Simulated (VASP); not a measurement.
# Quasiparticle energies of GeS in VASP

Wanted: how far GW moves the Kohn-Sham levels of GeS. The cell has space group Pnma. The start is a cell from a database of measured crystal structures.

Main program and level: VASP 6.6.1; LDA; plane waves and PAW (Ge_d, S), in the first sound run; inputs show where later runs differ.

**1. The starting structure**

Symmetry: Pnma, No. 62, orthorhombic system. The conventional cell has a = 10.481 Å, b = 3.646 Å, c = 4.299 Å, α = 90.00°, β = 90.00°, γ = 90.00°. Ge has 3 S at 2.44 to 2.45 Å nearest. Nearest to S lie 3 Ge at 2.44 to 2.45 Å. Farther neighbours and most contacts between anions are not listed.

**2. Relaxation**

The atoms are relaxed first inside the given cell, which is kept (ISIF = 2), since band edges depend on the positions.

Input file INCAR:

```
SYSTEM = GeS
PREC = Accurate
ENCUT = 410
EDIFF = 1E-06
NELM = 100
ISMEAR = 0
SIGMA = 0.05
LREAL = .FALSE.
ALGO = Normal
GGA = CA
NBANDS = 49
LWAVE = .FALSE.
LCHARG = .FALSE.
KPAR = 4
IBRION = 2
NSW = 60
ISIF = 2
EDIFFG = -0.01
```

Input file POSCAR:

```
GeS
1.0
   10.4810000000      0.0000000000      0.0000000000
    0.0000000000      3.6460000000      0.0000000000
    0.0000000000      0.0000000000      4.2990000000
Ge S
4 4
Direct
    0.1221000000      0.2500000000      0.1277000000
    0.3779000000      0.7500000000      0.6277000000
    0.6221000000      0.2500000000      0.3723000000
    0.8779000000      0.7500000000      0.8723000000
    0.8495000000      0.2500000000      0.5023000000
    0.6505000000      0.7500000000      0.0023000000
    0.3495000000      0.2500000000      0.9977000000
    0.1505000000      0.7500000000      0.4977000000
```

Input file KPOINTS:

```
Automatic mesh
0
Gamma
2 6 5
0 0 0
```

Potentials, in the order of the species: Ge_d and S (PBE family, release 64).

Command:

```
$ mpirun -np 8 vasp_std
```

Output:

```text
[banner, memory and clock lines left out]
running    8 mpi-ranks, on    1 nodes
 distrk:  each k-point on    2 cores,    4 groups
 distr:  one band on    1 cores,    2 groups

 POSCAR found type information on POSCAR GeS
 POSCAR found :  2 types and       8 ions
|                                                                             |
|           W    W    AA    RRRRR   N    N  II  N    N   GGGG   !!!           |
|           W    W   A  A   R    R  NN   N  II  NN   N  G    G  !!!           |
|           W    W  A    A  R    R  N N  N  II  N N  N  G       !!!           |
|           W WW W  AAAAAA  RRRRR   N  N N  II  N  N N  G  GGG   !            |
|           WW  WW  A    A  R   R   N   NN  II  N   NN  G    G                |
|           W    W  A    A  R    R  N    N  II  N    N   GGGG   !!!           |
|                                                                             |
|     For optimal performance we recommend to set                             |
|       NCORE = 2 up to number-of-cores-per-socket                            |
|     NCORE specifies how many cores store one orbital (NPAR=cpu/NCORE).      |
|     This setting can greatly improve the performance of VASP for DFT.       |
|     The default, NCORE=1 might be grossly inefficient on modern             |
|     multi-core architectures or massively parallel machines. Do your        |
|     Unfortunately you need to use the default for GW and RPA                |
|     calculations (for HF NCORE is supported but not extensively tested      |
|     yet).                                                                   |
|                                                                             |

|                                                                             |
|               ----> ADVICE to this user running VASP <----                  |
|                                                                             |
|     You enforced a specific xc type in the INCAR file but a different       |
|     [... a line on the potential file left out ...]
|     I HOPE YOU KNOW WHAT YOU ARE DOING!                                     |
|                                                                             |

 LDA part: xc-table for (Slater(with rela. corr.)+CA(PZ))
 , standard interpolation
|                                                                             |
|           W    W    AA    RRRRR   N    N  II  N    N   GGGG   !!!           |
|           W    W   A  A   R    R  NN   N  II  NN   N  G    G  !!!           |
|           W    W  A    A  R    R  N N  N  II  N N  N  G       !!!           |
|           W WW W  AAAAAA  RRRRR   N  N N  II  N  N N  G  GGG   !            |
|           WW  WW  A    A  R   R   N   NN  II  N   NN  G    G                |
|           W    W  A    A  R    R  N    N  II  N    N   GGGG   !!!           |
|                                                                             |
|     The number of bands has been changed from the values supplied in        |
|     The orbitals not found in the WAVECAR file will be initialized with     |
|     random numbers, which is usually adequate. For correlated               |
|     calculations, however, you should redo the groundstate calculation.     |
|     I found NBANDS = 49. Now, NBANDS = 50.                                  |
|                                                                             |

 POSCAR, INCAR and KPOINTS ok, starting setup
 FFT: planning ... GRIDC
 FFT: planning ... GRID_SOFT
 FFT: planning ... GRID
 WAVECAR not read
 entering main loop
       N       E                     dE             d eps       ncg     rms          rms(c)
DAV:   1     0.850022675622E+03    0.85002E+03   -0.31659E+04  2962   0.316E+03
DAV:   2     0.130791382908E+03   -0.71923E+03   -0.68565E+03  2400   0.854E+02
DAV:   3    -0.290384232158E+02   -0.15983E+03   -0.15184E+03  2816   0.213E+02
DAV:   4    -0.421323983848E+02   -0.13094E+02   -0.12856E+02  2844   0.684E+01
DAV:   5    -0.426519536940E+02   -0.51956E+00   -0.51752E+00  2962   0.136E+01    0.119E+01
DAV:   6    -0.419942539471E+02    0.65770E+00   -0.12590E+00  3356   0.674E+00    0.765E+00
DAV:   7    -0.419505407510E+02    0.43713E-01   -0.50471E-01  3080   0.279E+00    0.137E+00
DAV:   8    -0.419423197933E+02    0.82210E-02   -0.55233E-02  3282   0.176E+00    0.415E-01
DAV:   9    -0.419420546090E+02    0.26518E-03   -0.65580E-03  2802   0.410E-01    0.122E-01
DAV:  10    -0.419420875547E+02   -0.32946E-04   -0.62174E-04  3176   0.126E-01    0.519E-02
DAV:  11    -0.419420906418E+02   -0.30871E-05   -0.45747E-05  3136   0.419E-02    0.203E-02
DAV:  12    -0.419420896438E+02    0.99802E-06   -0.82921E-06  2538   0.147E-02
   1 F= -.41942090E+02 E0= -.41942090E+02  d E =-.419421E+02
 curvature:   0.00 expect dE= 0.000E+00 dE for cont linesearch  0.000E+00
 trial: gam= 0.00000 g(F)=  0.334E-03 g(S)=  0.000E+00 ort = 0.000E+00 (trialstep = 0.100E+01)
 search vector abs. value=  0.334E-03
 bond charge predicted
       N       E                     dE             d eps       ncg     rms          rms(c)
DAV:   1    -0.419422228151E+02   -0.13217E-03   -0.45730E-02  2716   0.105E+00    0.501E-02
DAV:   2    -0.419423663790E+02   -0.14356E-03   -0.15217E-03  3102   0.201E-01    0.153E-02
DAV:   3    -0.419423635695E+02    0.28095E-05   -0.30034E-05  2794   0.341E-02    0.848E-03
DAV:   4    -0.419423622246E+02    0.13449E-05   -0.74677E-06  2404   0.127E-02    0.362E-03
DAV:   5    -0.419423623330E+02   -0.10834E-06   -0.18244E-06  1690   0.746E-03
   2 F= -.41942362E+02 E0= -.41942362E+02  d E =-.272689E-03
 trial-energy change:   -0.000273  1 .order   -0.000271   -0.000334   -0.000208
 step:   2.6415(harm=  2.6415)  dis= 0.00377  next Energy=   -41.942531 (dE=-0.441E-03)
 bond charge predicted
       N       E                     dE             d eps       ncg     rms          rms(c)
DAV:   1    -0.419421606578E+02    0.20157E-03   -0.12317E-01  2688   0.172E+00    0.873E-02
DAV:   2    -0.419425478607E+02   -0.38720E-03   -0.41332E-03  3130   0.332E-01    0.269E-02
DAV:   3    -0.419425400122E+02    0.78484E-05   -0.79987E-05  2870   0.559E-02    0.137E-02
DAV:   4    -0.419425369010E+02    0.31112E-05   -0.18305E-05  2546   0.199E-02    0.626E-03
DAV:   5    -0.419425371835E+02   -0.28251E-06   -0.43850E-06  2112   0.110E-02
   3 F= -.41942537E+02 E0= -.41942537E+02  d E =-.447540E-03
 curvature:  -1.32 expect dE=-0.723E-05 dE for cont linesearch -0.135E-07
 trial: gam= 0.01085 g(F)=  0.547E-05 g(S)=  0.000E+00 ort = 0.185E-05 (trialstep = 0.133E+01)
 search vector abs. value=  0.555E-05
 reached required accuracy - stopping structural energy minimisation
```

Wall time 35 s (8 MPI ranks of AMD EPYC 7R43, shared host); peak memory 1.7 GiB; 4.5 min of CPU time.

Lines that name or quote the potential files are left out of all logs, and their timing lines are given in words.

OUTCAR, selected parts (step 2):

```text
ion  position               nearest neighbor table
   1  0.122  0.250  0.128-   8 2.44   8 2.44   7 2.45
   2  0.378  0.750  0.628-   7 2.44   7 2.44   8 2.45
   3  0.622  0.250  0.372-   6 2.44   6 2.44   5 2.45
   4  0.878  0.750  0.872-   5 2.44   5 2.44   6 2.45
   5  0.849  0.250  0.502-   4 2.44   4 2.44   3 2.45
   6  0.651  0.750  0.002-   3 2.44   3 2.44   4 2.45
   7  0.349  0.250  0.998-   2 2.44   2 2.44   1 2.45
   8  0.151  0.750  0.498-   1 2.44   1 2.44   2 2.45

  LATTYP: Found a simple orthorhombic cell.
 ALAT       =     3.6460000000
 B/A-ratio  =     1.1791003840
 C/A-ratio  =     2.8746571585

 Subroutine GETGRP returns: Found  8 space group operations
 (whereof  2 operations were pure point group operations)

The static configuration has the point symmetry S_2 .
 The point group associated with its full space group is D_2h.

 Found     24 irreducible k-points:

   k-points           NKPTS =     24   k-points in BZ     NKDIM =     24   number of bands    NBANDS=     50

   dimension x,y,z NGX =    70 NGY =   24 NGZ =   28
   dimension x,y,z NGXF=   140 NGYF=   48 NGZF=   56

   ENCUT  =  410.0 eV  30.13 Ry    5.49 a.u.  17.30  6.02  7.10*2*pi/ulx,y,z

   NELECT =      80.0000    total number of electrons

 k-points in reciprocal lattice and weights: Automatic mesh
   0.00000000  0.00000000  0.00000000       0.017
   0.50000000  0.00000000  0.00000000       0.017
   0.00000000  0.16666667  0.00000000       0.033
   0.50000000  0.16666667  0.00000000       0.033
   0.00000000  0.33333333  0.00000000       0.033
   0.50000000  0.33333333  0.00000000       0.033
   0.00000000  0.50000000  0.00000000       0.017
   0.50000000  0.50000000  0.00000000       0.017
   0.00000000  0.00000000  0.20000000       0.033
[...]
0.00000000  0.50000000  0.40000000       0.033
   0.50000000  0.50000000  0.40000000       0.033

 average (electrostatic) potential at core
       1 -73.5984       2 -73.5984       3 -73.5984       4 -73.5984       5 -86.5938
       6 -86.5938       7 -86.5938       8 -86.5938

 E-fermi :   4.9512

 k-point     1 :       0.0000    0.0000    0.0000
  band No.  band energies     occupation
    ...
     36       2.6751      2.00000
     37       3.0918      2.00000
     38       3.8643      2.00000
     39       3.9008      2.00000
     40       4.7260      2.00000
     41       5.7625      0.00000
     42       7.2210      0.00000
     43       7.4006      0.00000
     44       7.6759      0.00000
     45       7.8175      0.00000
    ...

 k-point     2 :       0.5000    0.0000    0.0000
  band No.  band energies     occupation
    ...
     36       2.6310      2.00000
     37       2.8492      2.00000
     38       2.8492      2.00000
     39       4.3731      2.00000
     40       4.3731      2.00000
     41       7.0450      0.00000
     42       7.0450      0.00000
     43       7.2820      0.00000
     44       7.2820      0.00000
     45       8.5261      0.00000
    ...

 k-point     3 :       0.0000    0.1667    0.0000
  band No.  band energies     occupation
    ...
     36       2.5882      2.00000
     37       2.8121      2.00000
     38       3.9511      2.00000
     39       4.2167      2.00000
     40       4.4972      2.00000
     41       5.9835      0.00000
     42       6.9641      0.00000
     43       7.5587      0.00000
     44       7.7839      0.00000
     45       8.2233      0.00000
    ...

  Total       -2.4853381     -2.5149048     -2.6108069      0.0000000      0.0000000      0.0000000
  in kB      -24.2386946    -24.5270494    -25.4623514      0.0000000      0.0000000      0.0000000
  external PRESSURE =     -24.7426985 kB  Pullay stress =       0.0000000 kB

  energy-cutoff  :      410.00
  volume of cell :      164.28
      direct lattice vectors                 reciprocal lattice vectors
    10.481000000  0.000000000  0.000000000     0.095410743  0.000000000  0.000000000
     0.000000000  3.646000000  0.000000000     0.000000000  0.274273176  0.000000000
     0.000000000  0.000000000  4.299000000     0.000000000  0.000000000  0.232612235

 POSITION                                       TOTAL-FORCE (eV/Angst)
 -----------------------------------------------------------------------------------
      1.28350      0.91150      0.54894         0.002742      0.000000      0.000329
      3.95700      2.73450      2.69844        -0.002742     -0.000000      0.000329
      6.52400      0.91150      1.60056         0.002742     -0.000000     -0.000329
      9.19750      2.73450      3.75006        -0.002742     -0.000000     -0.000329
      8.90001      0.91150      2.15840         0.003363     -0.000000     -0.003070
      6.82149      2.73450      0.00890        -0.003363     -0.000000     -0.003070
      3.65951      0.91150      4.29010         0.003363      0.000000      0.003070
      1.58099      2.73450      2.14060        -0.003363     -0.000000      0.003070
 -----------------------------------------------------------------------------------
    total drift:                                0.000000      0.000000     -0.000000

  FREE ENERGIE OF THE ION-ELECTRON SYSTEM (eV)
  ---------------------------------------------------
  free  energy   TOTEN  =       -41.9425371835 eV

  energy  without entropy=      -41.9425371835  energy(sigma->0) =      -41.94253718

 reached required accuracy - stopping structural energy minimisation

[... 3 further parts left out ...]
```

The PAW data sets were made with PBE, though LDA sets exist; this is a small mismatch. The run keeps the 8 symmetry operations of its start, so it cannot find a distortion of lower symmetry.

No atom moved by 0.005 Å in the relaxation.

Numbers from this step:

- free energy (TOTEN): -41.94 eV
- Fermi energy: 4.951 eV
- pressure: -2.474 GPa

At LDA, with these data sets, the largest force is down to 0.0046 eV/Å.

(Continued in part 2 of 4.)

[Lines on the potential files, build, host, timing and source positions are cut from VASP's logs without a mark.]

[Logs are printed without paths, hosts, clocks, repeated set-up lines and the standing remarks that a program may print on its own settings, such as how far it seeks lower states.]

[Hosts, paths, dates, database ids (printed as entryN), source tags and the programs' standing remarks are cut or masked in the printed files.]

[Pressures printed for these runs are not shown converged in the cutoff: they can be off by several GPa and have the wrong sign.]

[In band tables of VASP the shares of atoms and orbitals are scaled to a sum of 1 inside the atoms' spheres.]
